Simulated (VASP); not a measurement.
# Ta2O5 (Pmmm) in VASP: a series of runs

Runs on Ta2O5. Level: PBEsol. Tasks: single point.

All numbers are computed with VASP 6.6.1; they aren't measurements. Logs are shortened: lines on timing, memory, paths and dates and some standing lists are left out, and cuts for length are marked.

### 1 The cell of the first run

Symmetry: Pmmm, No. 47, orthorhombic system. Conventional cell: a = 3.707 Å, b = 3.909 Å, c = 6.665 Å, α = 90.00°, β = 90.00°, γ = 90.00°. Ta (site symmetry mmm) has 6 O at 1.95 to 2.21 Å within 2.6 Å. Ta (site symmetry mmm) has 6 O at 1.85 to 2.13 Å within 2.5 Å. O (site symmetry mm2) has 3 Ta at 2.13 to 2.21 Å and 9 O at 2.40 to 2.95 Å within 3.0 Å. O (site symmetry mmm) has 2 Ta at 1.95 Å within 2.6 Å. Within 2.5 Å of O (site symmetry mmm) lie 2 Ta at 1.85 Å. O (site symmetry mmm) has 2 Ta at 1.95 Å and 4 O at 2.69 Å within 2.7 Å.

### 2 Single point, PBEsol (13.80 Å³/atom)

INCAR reads:

```
  PREC = Accurate
  ENCUT = 700
  EDIFF = 1E-6
  ISMEAR = 0
  SIGMA = 0.02
  LREAL = False
  LASPH = True
  NELM = 120
  ALGO = Normal
  ISIF = 2
  LWAVE = False
  LCHARG = False
  GGA = PS
  NBANDS = 37
  GGA_COMPAT = False
```

KPOINTS reads:

```
Automatic mesh
0
Gamma
  10 10 6
```

POSCAR reads:

```
Ta2O5
1.0
    3.7070388115      0.0000000000      0.0000000000
    0.0000000000      3.9088126379      0.0000000000
    0.0000000000      0.0000000000      6.6651618505
Ta O
2 5
Direct
    0.5000000000      0.0000000000      0.5000000000
    0.0000000000      0.0000000000      0.0000000000
    0.0000000000      0.0000000000      0.3200960951
    0.0000000000      0.0000000000      0.6799039049
    0.5000000000      0.5000000000      0.5000000000
    0.5000000000      0.0000000000      0.0000000000
    0.0000000000      0.5000000000      0.0000000000
```

Potentials or basis: VASP PAW PBE potentials, release 64 (Ta_sv_GW, O).

Launch:

```
> cat potpaw_PBE.64/Ta_sv_GW/POTCAR potpaw_PBE.64/O/POTCAR > POTCAR
> mpirun -np 1 vasp_std > vasp.out
```

OUTCAR:

```text
PREC = Accurate
   ENCUT = 700
   EDIFF = 1E-6
   ISMEAR = 0
   LREAL = False
   LASPH = True
   NELM = 120
   ISIF = 2
   GGA = PS

 ion  position               nearest neighbor table
   1  0.500  0.000  0.500-   5 1.95   5 1.95   3 2.21   4 2.21   3 2.21   4 2.21
   2  0.000  0.000  0.000-   6 1.85   6 1.85   7 1.95   7 1.95   3 2.13   4 2.13
   3  0.000  0.000  0.320-   2 2.13   1 2.21   1 2.21
   4  0.000  0.000  0.680-   2 2.13   1 2.21   1 2.21
   5  0.500  0.500  0.500-   1 1.95   1 1.95
   6  0.500  0.000  0.000-   2 1.85   2 1.85
   7  0.000  0.500  0.000-   2 1.95   2 1.95

  LATTYP: Found a simple orthorhombic cell.
 ALAT       =     3.7070388115
 B/A-ratio  =     1.0544299201
 C/A-ratio  =     1.7979746610

  Lattice vectors:

 A1 = (   3.7070388115,   0.0000000000,   0.0000000000)
 A2 = (   0.0000000000,   3.9088126379,   0.0000000000)
 A3 = (   0.0000000000,   0.0000000000,   6.6651618505)

Analysis of symmetry for initial positions (statically):
=====================================================================
 Subroutine PRICEL returns:
 Original cell was already a primitive cell.

 Routine SETGRP: Setting up the symmetry group for a
 simple orthorhombic supercell.

 Subroutine GETGRP returns: Found  8 space group operations
 (whereof  8 operations were pure point group operations)
 out of a pool of  8 trial point group operations.

The static configuration has the point symmetry D_2h.

Analysis of symmetry for dynamics (positions and initial velocities):
=====================================================================
 Subroutine PRICEL returns:
 Original cell was already a primitive cell.

 Routine SETGRP: Setting up the symmetry group for a
 simple orthorhombic supercell.

 Subroutine GETGRP returns: Found  8 space group operations
 (whereof  8 operations were pure point group operations)
 out of a pool of  8 trial point group operations.

The dynamic configuration has the point symmetry D_2h.

 Subroutine INISYM returns: Found  8 space group operations
 (whereof  8 operations are pure point group operations),
 and found     1 'primitive' translations

----------------------------------------------------------------------------------------

                                     Primitive cell

[... 101 lines left out ...]
   LREAL  =      F    real-space projection
   EDIFFG = 0.1E-04   stopping-criterion for IOM
   NSW    =      0    number of steps for IOM
   IBRION =     -1    ionic relax: 0-MD 1-quasi-New 2-CG
   NFREE  =      0    steps in history (QN), initial steepest desc. (CG)
   ISIF   =      2    stress and relaxation
   ISYM   =      2    0-nonsym 1-usesym 2-fastsym
   POTIM  = 0.5000    time-step for ionic-motion
   TEBEG  =    0.0;   TEEND  =   0.0 temperature during run
   PSTRESS=    0.0 pullay stress
   NELECT =      56.0000    total number of electrons
   NUPDOWN=      -1.0000    fix difference up-down
   EMIN   =  10.00;   EMAX   =-10.00  energy-range for DOS
   EFERMI =   0.00;   METHOD = LEGACY
   ISMEAR =     0;   SIGMA  =   0.02  broadening in eV -4-tet -1-fermi 0-gaus
   EFERMI_NEDOS =   21; number of points for ismear=-14 and -15
   IALGO  =     38    algorithm
   IMIX   =      4    mixing-type and parameters
     AMIX     =   0.40;   BMIX     =  1.00
     AMIX_MAG =   1.60;   BMIX_MAG =  1.00
  volume/ion in A,a.u.               =      13.80        93.11
  Fermi-wavevector in a.u.,A,eV,Ry     =   1.365138  2.579737 25.355848  1.863602
  Thomas-Fermi vector in A             =   2.491393
   LORBIT       =      0    0 simple, 1 ext, 2 COOP (PROOUT), +10 PAW based schemes
   GGA     = PS    functional components
   LHFCALC =     F    Hartree Fock is set to
   AEXX    =    0.0000 exact exchange contribution
   IVDW    =     0    specifies the selected vdW correction
   LEPSILON=     F    determine dielectric tensor
   LRPA    =     F    only Hartree local field effects (RPA)
 non-spin polarized calculation
 Gauss-broadening in eV      SIGMA  =   0.02
  energy-cutoff  :      700.00
  volume of cell :       96.58
 maximum number of plane-waves:      4092
 NGX is ok and might be reduce to    32
   NGX = 15   NGY = 17   NGZ = 29

 number of electron      56.0000013 magnetization

 Free energy of the ion-electron system (eV)
  ---------------------------------------------------
  ext. energy  EPLUGINS =         0.00000000
  ---------------------------------------------------
  free energy    TOTEN  =       -73.90751217 eV

  energy without entropy =      -73.90751217  energy(sigma->0) =      -73.90751217

 E-fermi :   3.8268     XC(G=0): -10.5262

 val. band max:        3.6863346385   @ k =   0.5000   0.5000   0.5000
 cond. band min:       3.9742572990   @ k =   0.5000   0.0000   0.0000
 fundamental gap:      0.2879226605
 Fermi energy:         3.8268325241

 k-point     1 :       0.0000    0.0000    0.0000
  band No.  band energies     occupation
      1     -66.5405      2.00000
      2     -64.1776      2.00000
      3     -32.9967      2.00000
      4     -32.7233      2.00000
      5     -32.6378      2.00000
      6     -30.8762      2.00000
[... 949 lines left out ...]
     36      10.8030      0.00000
     37      10.9106      0.00000

 [... further k-points ...]

------------------------ aborting loop because EDIFF is reached ----------------------------------------

  FORCE on cell =-STRESS in cart. coord.  units (eV):
  Direction    XX          YY          ZZ          XY          YZ          ZX
  --------------------------------------------------------------------------------------
  -------------------------------------------------------------------------------------
  Total       -6.2620712     -6.3254235     -6.4440260      0.0000000      0.0000000      0.0000000
  in kB     -103.8833383   -104.9343087   -106.9018403      0.0000000      0.0000000      0.0000000
  external PRESSURE =    -105.2398291 kB  Pullay stress =       0.0000000 kB

 VOLUME and BASIS-vectors are now :
 -----------------------------------------------------------------------------
  energy-cutoff  :      700.00
  volume of cell :       96.58
      direct lattice vectors                 reciprocal lattice vectors
     3.707038811  0.000000000  0.000000000     0.269757089  0.000000000  0.000000000
     0.000000000  3.908812638  0.000000000     0.000000000  0.255832165  0.000000000
     0.000000000  0.000000000  6.665161850     0.000000000  0.000000000  0.150033866

 POSITION                                       TOTAL-FORCE (eV/Angst)
 -----------------------------------------------------------------------------------
      1.85352      0.00000      3.33258         0.000000      0.000000      0.000000
      0.00000      0.00000      0.00000         0.000000      0.000000      0.000000
      0.00000      0.00000      2.13349        -0.000000      0.000000      0.010481
      0.00000      0.00000      4.53167         0.000000     -0.000000     -0.010481
      1.85352      1.95441      3.33258         0.000000      0.000000      0.000000
      1.85352      0.00000      0.00000         0.000000      0.000000      0.000000
      0.00000      1.95441      0.00000         0.000000      0.000000      0.000000
 -----------------------------------------------------------------------------------
    total drift:                                0.000000      0.000000      0.000000

  FREE ENERGIE OF THE ION-ELECTRON SYSTEM (eV)
  ---------------------------------------------------
  free  energy   TOTEN  =       -73.9075121718 eV

  energy  without entropy=      -73.9075121718  energy(sigma->0) =      -73.90751217
```

It took 6.1 min on 1 thread of Intel Xeon 6975P-C (Granite Rapids), shared host; peak memory 0.72 GiB.

Results:

- Free energy: -73.9075 eV
- Pressure: -10.5 GPa
- Largest force: 0.010 eV/Å
- Band gap on the k mesh: 0.29 eV (least direct gap 0.54 eV)

Forces on the atoms (eV/Å):
```
Ta   0.000  0.000  0.000
Ta   0.000  0.000  0.000
O    0.000  0.000  0.010
O    0.000  0.000 -0.010
O    0.000  0.000  0.000
O    0.000  0.000  0.000
O    0.000  0.000  0.000
```

Levels at points of the mesh, in eV from the valence-band top:
| k point | band 26 | band 27 | band 28 | band 29 | band 30 | band 31 |
| --- | --- | --- | --- | --- | --- | --- |
| (0.00, 0.00, 0.00) | -1.06 | -0.94 | -0.71 | 0.36 | 0.81 | 1.16 |
| (0.50, 0.00, 0.00) | -1.59 | -1.40 | -1.26 | 0.29 | 0.47 | 2.19 |
| (0.00, 0.50, 0.00) | -1.74 | -1.53 | -0.88 | 0.58 | 1.99 | 3.71 |
| (0.50, 0.50, 0.00) | -1.50 | -1.05 | 0.00 | 0.54 | 3.25 | 3.35 |
| (0.00, 0.00, 0.50) | -1.35 | -0.96 | -0.71 | 0.82 | 0.89 | 1.44 |
| (0.50, 0.00, 0.50) | -1.53 | -1.27 | -1.21 | 0.32 | 0.73 | 1.40 |
| (0.00, 0.50, 0.50) | -1.79 | -1.54 | -1.54 | 1.07 | 2.53 | 3.71 |
| (0.50, 0.50, 0.50) | -2.20 | -0.92 | 0.00 | 0.81 | 2.99 | 3.37 |

Caveat: the cell stands under tension; the PAW data sets were made with another functional, which shifts forces and pressure a little; spin-orbit coupling is left out, which moves the levels of the heavy elements. A k mesh can miss the band edges.

### 3 Single point, PBEsol (12.63 Å³/atom)

This run uses another cell than the first one, of 12.63 Å³/atom.

INCAR reads:

```
PREC = Accurate ; ENCUT = 700
EDIFF = 1E-6 ; ISMEAR = 0
SIGMA = 0.02 ; LREAL = F
LASPH = T ; NELM = 120
ALGO = Normal ; ISIF = 2
LWAVE = F ; LCHARG = T
GGA = PS ; LELF = T
LVHAR = T ; NBANDS = 37
GGA_COMPAT = F
```

KPOINTS is that of step 2.

POSCAR reads:

```
Ta2O5
1.0
    3.6496549642      0.0000000000      0.0000000000
    0.0000000000      3.8314760599      0.0000000000
    0.0000000000      0.0000000000      6.3201972244
Ta O
2 5
Direct
    0.5000000000      0.0000000000      0.5000000000
    0.0000000000      0.0000000000      0.0000000000
    0.0000000000      0.0000000000      0.3212930271
    0.0000000000      0.0000000000      0.6787069729
    0.5000000000      0.5000000000      0.5000000000
    0.5000000000      0.0000000000      0.0000000000
    0.0000000000      0.5000000000      0.0000000000
```

Potentials or basis: VASP PAW PBE potentials, release 64 (Ta_sv_GW, O).

Launch:

```
> cat potpaw_PBE.64/Ta_sv_GW/POTCAR potpaw_PBE.64/O/POTCAR > POTCAR
> mpirun -np 1 vasp_std > vasp.out
```

Run time: 7.7 min. Hardware: 1 thread of Intel Xeon Platinum 8488C (Sapphire Rapids), shared host; peak memory 0.68 GiB.

It converged, with:

* Free energy: -74.0198 eV
* Pressure: 7.0 GPa
* Largest force: 0.022 eV/Å
* Band gap on the k mesh: 0.34 eV (least direct gap 0.53 eV)

Forces in eV/Å, atoms in the order of the input:
```
Ta   0.000  0.000  0.000
Ta   0.000  0.000  0.000
O    0.000  0.000  0.022
O    0.000  0.000 -0.022
O    0.000  0.000  0.000
O    0.000  0.000  0.000
O    0.000  0.000  0.000
```

Stress tensor (GPa, compression positive):
```
7.33 0.00 0.00
0.00 7.18 0.00
0.00 0.00 6.60
```

Levels at points of the mesh, in eV from the valence-band top:
```csv
k point,band 24,band 25,band 26,band 27,band 28,band 29,band 30,band 31,band 32,band 33
"(0.00, 0.00, 0.00)",-1.85,-1.65,-0.98,-0.80,-0.71,0.47,0.89,1.31,2.17,2.37
"(0.50, 0.00, 0.00)",-2.52,-2.13,-1.73,-1.30,-1.18,0.34,0.46,2.53,3.52,3.62
"(0.00, 0.50, 0.00)",-2.76,-2.57,-1.55,-1.33,-0.86,0.74,2.24,4.07,4.12,5.66
"(0.50, 0.50, 0.00)",-2.31,-2.31,-1.64,-1.00,0.00,0.53,3.66,3.68,4.60,6.14
"(0.00, 0.00, 0.50)",-2.28,-1.96,-1.44,-0.82,-0.72,0.91,1.27,1.62,2.35,2.86
"(0.50, 0.00, 0.50)",-2.59,-2.26,-1.63,-1.33,-1.03,0.40,0.90,1.56,3.36,4.11
"(0.00, 0.50, 0.50)",-2.77,-2.67,-1.70,-1.60,-1.57,1.48,2.92,4.07,4.14,5.65
"(0.50, 0.50, 0.50)",-3.67,-3.41,-2.46,-0.95,0.00,0.99,3.46,3.72,4.52,5.90
```

Caveat: the cell stands under pressure; the PAW data sets were made with another functional, which shifts forces and pressure a little; spin-orbit coupling is left out, which moves the levels of the heavy elements. A k mesh can miss the band edges.

[end of part 1 of 2]
